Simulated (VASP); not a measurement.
## La4Si3Ru4 (a cell with a defect): single point with PBE

La4Si3Ru4 (a cell with a defect):

```
Si La Ru
1.0
    -4.27951   -4.27951    0.00000
    -4.27951    4.27951    0.00000
     0.00000    0.00000   -7.19315
Si La Ru
3 4 4
Direct
  0.76379 0.97917 0.82636
  0.26927 0.48489 0.82501
  0.45785 0.79544 0.28811
  0.73601 0.15642 0.27947
  0.10544 0.50668 0.27872
  0.76361 0.48634 0.70117
  0.27507 0.97294 0.68335
  0.02629 0.22149 0.98462
  0.54350 0.70522 0.98895
  0.03707 0.74416 0.98693
  0.50306 0.21133 0.98630
```

- Program: VASP 6.6.1
- Task: single point
- Functional: PBE
- Potentials or basis: VASP PAW PBE potentials, release 64 (Si, La, Ru_pv)
- Cutoff: 520 eV
- k mesh: 2 × 2 × 2
- Occupations: fermi-dirac, width 0.1 eV
- Spin: no spin polarisation
- Dipole correction: no
- Further INCAR settings: ALGO = Fast; EDIFF = 1e-06; NBANDS = 67

```json
{
  "Pressure": "0.0 GPa",
  "Largest force": "0.054 eV/Å",
  "Band gap on the k mesh": "none (metal or under the smearing width)"
}
```

Forces on the atoms (eV/Å):
```
Si   0.013  0.013 -0.003
Si  -0.011  0.020  0.007
Si  -0.005  0.031 -0.044
La  -0.036  0.014  0.027
La   0.031 -0.020  0.026
La  -0.013  0.019 -0.033
La   0.004 -0.015 -0.025
Ru   0.003 -0.016 -0.012
Ru   0.005 -0.014  0.011
Ru  -0.010 -0.002  0.023
Ru   0.019 -0.029  0.022
```

Stress tensor (GPa, compression positive):
```
 4.40  0.10  0.09
 0.10 -3.88 -2.02
 0.09 -2.02 -0.42
```

Levels at points of the mesh, in eV from the Fermi level:
| k point | band 53 | band 54 | band 55 | band 56 | band 57 | band 58 | band 59 | band 60 |
| --- | --- | --- | --- | --- | --- | --- | --- | --- |
| (0.00, 0.00, 0.00) | -0.41 | -0.34 | -0.11 | 0.18 | 0.56 | 0.63 | 0.86 | 0.97 |
| (0.50, 0.00, 0.00) | -0.68 | -0.64 | -0.48 | -0.13 | 0.24 | 0.33 | 0.42 | 0.65 |
| (0.00, 0.50, 0.00) | -0.68 | -0.64 | -0.47 | -0.14 | 0.22 | 0.35 | 0.38 | 0.63 |
| (0.50, 0.50, 0.00) | -0.97 | -0.80 | -0.62 | -0.58 | -0.17 | 0.15 | 0.48 | 0.64 |
| (0.00, 0.00, 0.50) | -0.70 | -0.50 | -0.13 | 0.15 | 0.59 | 0.69 | 0.83 | 1.06 |
| (0.50, 0.00, 0.50) | -0.76 | -0.65 | -0.39 | -0.27 | 0.00 | 0.17 | 0.72 | 0.87 |
| (0.00, 0.50, 0.50) | -0.72 | -0.65 | -0.37 | -0.25 | -0.03 | 0.18 | 0.72 | 0.86 |
| (0.50, 0.50, 0.50) | -0.93 | -0.82 | -0.77 | -0.68 | 0.24 | 0.31 | 0.50 | 0.53 |

It took 23 min on 1 thread of Intel(R) Xeon(R) Platinum 8259CL CPU @ 2.50GHz (Skylake/Cascade Lake) (shared host), peak memory 0.43 GiB.

Caveat: the k mesh is coarse (spacing up to 0.52 Å⁻¹), so the values aren't converged. Spin-orbit coupling is left out, which matters for the levels of La.
